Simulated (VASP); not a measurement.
LiRuN2:

```xyz
8
Lattice="-2.3443 2.3443 4.4815 2.3443 -2.3443 4.4815 2.3443 2.3443 -4.4815" Properties=species:S:1:pos:R:3 pbc="T T T"
Ru    0.0000    0.0000    4.4815
Ru    2.3443    0.0000    2.2408
N     0.9631    1.1722    5.6019
N     1.3812    1.1722    1.1204
N     1.1722   -0.9631    3.3612
N     1.1722    3.3074   -1.1204
Li    0.0000    0.0000    0.0000
Li    0.0000    2.3443    2.2408
```

The cell comes from a database or a generator and needn't be the stable form of this composition.

```yaml
Program: VASP 6.6.1
Task: single point
Functional: PBE
Potentials_or_basis: VASP PAW PBE potentials, release 64 (Ru_pv, N, Li_sv)
Cutoff: 520 eV
k_mesh: 8 × 8 × 8
Occupations: fermi-dirac, width 0.05 eV
Spin: no spin polarisation
```

On this cell: largest force 0.217 eV/Å; band gap on the k mesh none (metal or under the smearing width).

The same run follows on a disturbed copy (atoms moved at random, drawn with an rms of 0.05 Å):

```
Ru N Li
1.0
    -2.34434    2.34434    4.48154
     2.34434   -2.34434    4.48154
     2.34434    2.34434   -4.48154
Ru N Li
2 4 2
Direct
  0.49560 0.50118 0.99847
  0.26125 0.75055 0.51791
  0.88204 0.83085 0.47492
  0.37802 0.41701 0.54900
  0.17515 0.62268 0.04958
  0.58655 0.11859 0.95547
  0.99903 0.99449 0.00620
  0.74046 0.24648 0.48705
```

What does the disturbed cell give?

The energy (extrapolated to zero smearing) moves by +11.0 meV/atom; largest force 1.132 eV/Å; band gap on the k mesh none (metal or under the smearing width).

Forces in eV/Å, atoms in the order of the input:
```
Ru   0.147  1.109 -0.127
Ru   0.047 -1.127  0.089
N   -0.835 -0.196  0.167
N   -0.190  0.030 -0.004
N    0.353  0.247 -0.437
N    0.466 -0.289  0.278
Li  -0.011  0.012  0.089
Li   0.022  0.215 -0.055
```

Cost: of two timed runs behind this (PBE single point; inputs of 8 atoms), the shorter needed 3.4 min of wall time and the longer 16 min, on one MPI rank of AMD EPYC 9R45 (Zen 5) or Intel Xeon 6975P-C (Granite Rapids). Launch command: `mpirun -np 1 vasp_std > vasp.out`. The hosts were shared, so the times are rough.
